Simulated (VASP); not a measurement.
# Al14GaO24 (a cell with a defect) in VASP: a series of runs, part 2 of 2

VASP 6.6.1. The steps go on from the part before.

**3. Relaxation of the atoms, PBE**

INCAR

```
  PREC = Accurate
  ENCUT = 520
  EDIFF = 1E-7
  ISMEAR = -1
  SIGMA = 0.01
  LREAL = Auto
  LASPH = T
  NELM = 120
  ALGO = Normal
  ISIF = 2
  LWAVE = F
  LCHARG = F
  GGA = PE
  IBRION = 2
  NSW = 90
  EDIFFG = -0.02
  NELECT = 202.0
  GGA_COMPAT = F
  NELMIN = 4
```

KPOINTS

```
regular mesh
0
Gamma
  1 1 1
```

POSCAR

```
Al14GaO24
1.0
    2.4039417600      1.3879164200      4.3742070900
   -4.8078835200      2.7758328500      8.7484141900
    0.0000000000     -5.5516656900      8.7484141900
Ga Al O
1 14 24
Direct
    0.8520960000      0.4260480000      0.4260480000
    0.1482422100      0.0739203500      0.0740172600
    0.3521122900      0.1760561500      0.1760561500
    0.6426251600      0.3295447800      0.8151204000
    0.8431085200      0.4300178600      0.9240948500
    0.1478877100      0.0739438500      0.5739438500
    0.3521122900      0.1760561500      0.6760561500
    0.6529417200      0.8175827500      0.3254288600
    0.8511644700      0.9245567000      0.4265456900
    0.1478877100      0.5739438500      0.0739438500
    0.3521122900      0.6760561500      0.1760561500
    0.6522200300      0.8246591200      0.8215705300
    0.8615456000      0.9222826000      0.9234841200
    0.1478877100      0.5739438500      0.5739438500
    0.3543931700      0.6717353500      0.6812294700
    0.4474725400      0.0212900000      0.3781206500
    0.9438508600      0.1250000000      0.2780745700
    0.0561491400      0.3750000000      0.2219254300
    0.7525171300      0.2127211400      0.0339702600
    0.2500000000      0.2780745700      0.4719254300
    0.5561491400      0.4719254300      0.1250000000
    0.4452749400      0.0228146000      0.8798544500
    0.9403614500      0.1277458400      0.7774503100
    0.0509066300      0.3711805600      0.7274697800
    0.7500000000      0.2219254300      0.5280745700
    0.2495408100      0.2822954300      0.9611053200
    0.5561491400      0.4719254300      0.6250000000
    0.4438508600      0.5280745700      0.3750000000
    0.9438508600      0.6250000000      0.2780745700
    0.0561557300      0.8754512600      0.2246210900
    0.7505391500      0.7139240800      0.0343256300
    0.2485034100      0.7873114400      0.4650654400
    0.5621505000      0.9761431700      0.1178436600
    0.4358307700      0.5232105100      0.8856320100
    0.9302903200      0.6305663300      0.7773886100
    0.0574736900      0.8683864700      0.7281661900
    0.7543626100      0.7141680000      0.5351926700
    0.2546894400      0.7952563000      0.9583241200
    0.5577441800      0.9655636000      0.6250597800
```

Potentials or basis: VASP PAW PBE potentials, release 64 (Ga_d, Al, O).

Run with:

```sh
$ cat potpaw_PBE.64/Ga_d/POTCAR potpaw_PBE.64/Al/POTCAR potpaw_PBE.64/O/POTCAR > POTCAR
$ mpirun -np 1 vasp_gam > vasp.out
```

OUTCAR:

```text
PREC = Accurate
   ENCUT = 520
   EDIFF = 1E-7
   ISMEAR = -1
   LREAL = Auto
   LASPH = T
   NELM = 120
   ISIF = 2
   GGA = PE
   IBRION = 2
   NSW = 90
   EDIFFG = -0.02
   NELECT = 202.0
   NELMIN = 4

 ion  position               nearest neighbor table
   1  0.852  0.426  0.426-  20 1.87  27 1.87  29 1.87  28 1.99  25 1.99  18 1.99  14 2.82  10 2.82
                             6 2.82
   2  0.148  0.074  0.074-  19 1.84  22 1.86  30 1.87  33 1.99  17 1.99  26 2.01   3 2.68   9 2.82
                             5 2.86  13 2.86  11 3.25   7 3.25   3 3.25
   3  0.352  0.176  0.176-  19 1.84  18 1.87  16 1.91  33 1.99  17 1.99  26 2.08   2 2.68   8 2.87
                             4 2.89   6 3.25  10 3.25   2 3.25
   4  0.643  0.330  0.815-  27 1.79  26 1.86  23 1.86  24 1.97  34 2.01  19 2.12   5 2.71  15 2.73
                             7 2.84   3 2.89   5 3.26  13 3.31
   5  0.843  0.430  0.924-  21 1.87  26 1.87  35 1.88  34 1.93  24 1.96  19 2.06   4 2.71  10 2.79
                            14 2.81   2 2.86  12 3.24   4 3.26
   6  0.148  0.074  0.574-  25 1.87  16 1.88  36 1.93  39 1.98  20 1.99  23 2.00   7 2.68  13 2.80
                             9 2.82   1 2.82   3 3.25   7 3.25  15 3.28
   7  0.352  0.176  0.676-  24 1.87  25 1.87  22 1.92  20 1.99  23 1.99  39 2.05   6 2.68  12 2.81
                             4 2.84  14 3.25   6 3.25   2 3.25
   8  0.653  0.818  0.325-  29 1.83  32 1.83  33 1.95  16 1.99  30 2.01  37 2.04   9 2.69  11 2.80
                            15 2.84   3 2.87   9 3.27  13 3.28
   9  0.851  0.925  0.427-  32 1.84  39 1.85  17 1.89  30 1.96  16 1.97  37 2.02   8 2.69  14 2.81
[... 23 lines left out ...]
  26  0.250  0.282  0.961-   4 1.86   5 1.87   2 2.01   3 2.08
  27  0.556  0.472  0.625-   4 1.79   1 1.87  15 1.98  14 1.99
  28  0.444  0.528  0.375-  14 1.87  11 1.87   1 1.99
  29  0.944  0.625  0.278-   8 1.83   1 1.87  11 1.99  10 1.99
  30  0.056  0.875  0.225-   2 1.87  11 1.89   9 1.96   8 2.01
  31  0.751  0.714  0.034-  11 1.84  10 1.84  13 2.04  12 2.04
  32  0.249  0.787  0.465-   8 1.83   9 1.84  14 2.06  15 2.09
  33  0.562  0.976  0.118-  13 1.87   8 1.95   2 1.99   3 1.99
  34  0.436  0.523  0.886-  10 1.81  15 1.90   5 1.93   4 2.01
  35  0.930  0.631  0.777-  12 1.82   5 1.88  14 2.00  15 2.02
  36  0.057  0.868  0.728-  15 1.86   6 1.93  13 1.93  12 1.95
  37  0.754  0.714  0.535-  14 1.82  15 1.87   9 2.02   8 2.04
  38  0.255  0.795  0.958-  12 1.80  13 1.80  11 2.07  10 2.14
  39  0.558  0.966  0.625-   9 1.85  12 1.86   6 1.98   7 2.05

[... 236 lines left out ...]

  energy without entropy =     -256.27355518  energy(sigma->0) =     -256.27355518

------------------------ aborting loop because EDIFF is reached ----------------------------------------

  FORCE on cell =-STRESS in cart. coord.  units (eV):
  Direction    XX          YY          ZZ          XY          YZ          ZX
  --------------------------------------------------------------------------------------
  -------------------------------------------------------------------------------------
  Total       36.8684406     42.4745814     39.2210211     -4.6454515     -0.2366934      0.6979920
  in kB      168.6426870    194.2861541    179.4038009    -21.2491068     -1.0826768      3.1927373
  external PRESSURE =     180.7775473 kB  Pullay stress =       0.0000000 kB
[... 200 lines left out ...]
  FREE ENERGIE OF THE ION-ELECTRON SYSTEM (eV)
  ---------------------------------------------------
  free  energy   TOTEN  =      -259.5892507835 eV

  energy  without entropy=     -259.5892507835  energy(sigma->0) =     -259.58925078

[... ionic steps 4 to 21 ...]

--------------------------------------- Ionic step       22  -------------------------------------------

 number of electron     202.0000001 magnetization

------------------------ aborting loop because EDIFF is reached ----------------------------------------
[... 141 lines left out ...]
--------------------------------------- Ionic step       24  -------------------------------------------

 number of electron     202.0000001 magnetization

 Free energy of the ion-electron system (eV)
  ---------------------------------------------------
  ext. energy  EPLUGINS =         0.00000000
  ---------------------------------------------------
  free energy    TOTEN  =      -260.41233685 eV

  energy without entropy =     -260.41233685  energy(sigma->0) =     -260.41233685

 E-fermi :   6.4482     XC(G=0): -11.5108

 val. band max:        6.1320962833   @ k =   0.0000   0.0000   0.0000
 cond. band min:      11.0513327579   @ k =   0.0000   0.0000   0.0000
 fundamental gap:      4.9192364745
 Fermi energy:         6.4481892194

 k-point     1 :       0.0000    0.0000    0.0000
  band No.  band energies     occupation
      1     -13.8765      2.00000
      2     -12.9470      2.00000
      3     -12.8195      2.00000
      4     -12.7552      2.00000
      5     -12.6121      2.00000
      6     -12.2305      2.00000
[... 105 lines left out ...]
    112      14.8956      0.00000
    113      15.0427      0.00000
 [bands above 113 left out]

------------------------ aborting loop because EDIFF is reached ----------------------------------------

  FORCE on cell =-STRESS in cart. coord.  units (eV):
  Direction    XX          YY          ZZ          XY          YZ          ZX
  --------------------------------------------------------------------------------------
  -------------------------------------------------------------------------------------
  Total       39.6195562     47.5312338     44.9352289     -4.7517739     -2.3434115     -0.3492622
  in kB      181.2267702    217.4161655    205.5415856    -21.7354437    -10.7191736     -1.5975865
  external PRESSURE =     201.3948404 kB  Pullay stress =       0.0000000 kB
[... 54 lines left out ...]
  FREE ENERGIE OF THE ION-ELECTRON SYSTEM (eV)
  ---------------------------------------------------
  free  energy   TOTEN  =      -260.4123368511 eV

  energy  without entropy=     -260.4123368511  energy(sigma->0) =     -260.41233685

 reached required accuracy - stopping structural energy minimisation
```

Run time: 55 min. Hardware: 1 thread of Intel Xeon 8259CL, shared host; peak memory 0.61 GiB.

Results:

```
Free energy                  : -260.4123 eV
Energy gained by relaxing    : 106.1 meV/atom
Ionic steps                  : 24
Largest force after relaxing : 0.017 eV/Å
```

Forces in eV/Å, atoms in the order of the input:
```
Ga   0.005  0.000  0.001
Al  -0.003 -0.004 -0.001
Al  -0.001 -0.004  0.002
Al   0.003 -0.008  0.000
Al  -0.007 -0.011  0.007
Al  -0.001  0.008  0.001
Al   0.003 -0.001 -0.005
Al  -0.003  0.004  0.002
Al   0.003 -0.002 -0.005
Al   0.004  0.000  0.004
Al  -0.005  0.007 -0.002
Al  -0.007  0.002 -0.001
Al   0.002  0.004 -0.002
Al   0.003  0.003  0.000
Al   0.002  0.002  0.002
O    0.001  0.001  0.001
O   -0.001 -0.004  0.000
O   -0.006  0.003  0.002
O    0.003  0.000 -0.003
O   -0.003  0.002 -0.003
O    0.004  0.006 -0.004
O    0.005  0.000  0.001
O    0.004  0.000 -0.002
O    0.002  0.002 -0.001
O    0.002  0.003  0.001
O    0.001 -0.003  0.005
O    0.002 -0.001  0.001
O   -0.006 -0.011  0.012
O   -0.002 -0.007 -0.005
O   -0.002  0.003  0.001
O   -0.003  0.004  0.000
O   -0.004 -0.005  0.001
O    0.001  0.003 -0.005
O   -0.002  0.000 -0.001
O    0.006  0.000 -0.002
O    0.000  0.000  0.001
O    0.004  0.001  0.003
O   -0.006 -0.001 -0.008
O    0.004  0.001  0.002
```

Step by step:
```csv
step,energy change (eV),largest force (eV/Å),pressure (GPa)
1,0.0000,4.6065,18.08
2,-0.8549,6.9152,23.69
3,-3.3157,1.5707,19.19
4,-3.8837,0.8116,19.73
5,-3.8878,0.8489,19.82
6,-4.0527,0.4427,20.00
7,-4.0533,0.4873,20.02
8,-4.1074,0.2678,20.19
9,-4.1075,0.2575,20.18
10,-4.1246,0.1596,20.15
11,-4.1246,0.1589,20.15
12,-4.1313,0.1108,20.14
13,-4.1315,0.1144,20.14
14,-4.1353,0.0801,20.13
15,-4.1354,0.0961,20.13
16,-4.1373,0.0615,20.12
17,-4.1373,0.0638,20.12
18,-4.1381,0.0461,20.12
19,-4.1382,0.0549,20.12
20,-4.1385,0.0239,20.13
21,-4.1385,0.0236,20.12
22,-4.1387,0.0218,20.14
23,-4.1387,0.0262,20.14
24,-4.1388,0.0175,20.14
```

Final structure:
```
Ga Al O
1.0
     2.40394    1.38792    4.37421
    -4.80788    2.77583    8.74841
     0.00000   -5.55167    8.74841
Ga Al O
1 14 24
Direct
  0.84885 0.41175 0.41990
  0.14531 0.06872 0.07750
  0.31976 0.18237 0.18278
  0.64852 0.32332 0.82465
  0.84705 0.42434 0.93173
  0.15033 0.07464 0.57575
  0.35616 0.18642 0.65614
  0.65669 0.82565 0.31945
  0.85715 0.93487 0.41978
  0.15953 0.57556 0.07150
  0.37350 0.64944 0.19103
  0.63824 0.82627 0.82715
  0.84747 0.92829 0.92488
  0.14135 0.57486 0.57927
  0.35146 0.67586 0.67547
  0.44893 0.02236 0.37824
  0.97639 0.11446 0.26470
  0.08773 0.37892 0.20926
  0.74539 0.21461 0.03520
  0.23036 0.27249 0.48108
  0.55339 0.49440 0.10214
  0.44212 0.02171 0.88097
  0.94186 0.12479 0.78391
  0.05199 0.37178 0.72814
  0.75338 0.19854 0.55530
  0.25136 0.28457 0.96184
  0.53897 0.47860 0.63015
  0.42064 0.53402 0.38993
  0.94812 0.63405 0.26862
  0.06416 0.86416 0.22607
  0.74919 0.71560 0.03548
  0.25023 0.78879 0.46700
  0.56946 0.97248 0.11887
  0.44364 0.52514 0.87386
  0.93739 0.63200 0.77330
  0.05452 0.86992 0.72665
  0.74723 0.71581 0.53664
  0.24512 0.79148 0.95416
  0.55919 0.97228 0.62169
```

Levels at points of the mesh, in eV from the Fermi level:
| k point | band 98 | band 99 | band 100 | band 101 | band 102 | band 103 | band 104 | band 105 |
| --- | --- | --- | --- | --- | --- | --- | --- | --- |
| (0.00, 0.00, 0.00) | -0.80 | -0.65 | -0.48 | -0.32 | 4.60 | 6.70 | 7.75 | 7.86 |

Caveat: the k points lie up to 1.22 Å⁻¹ apart, too coarse for converged energies, forces and pressures; the cell carries a net charge on a neutralising background, which shifts energy and pressure; the cell is charged against a uniform background, so pressure and absolute levels hang on convention.
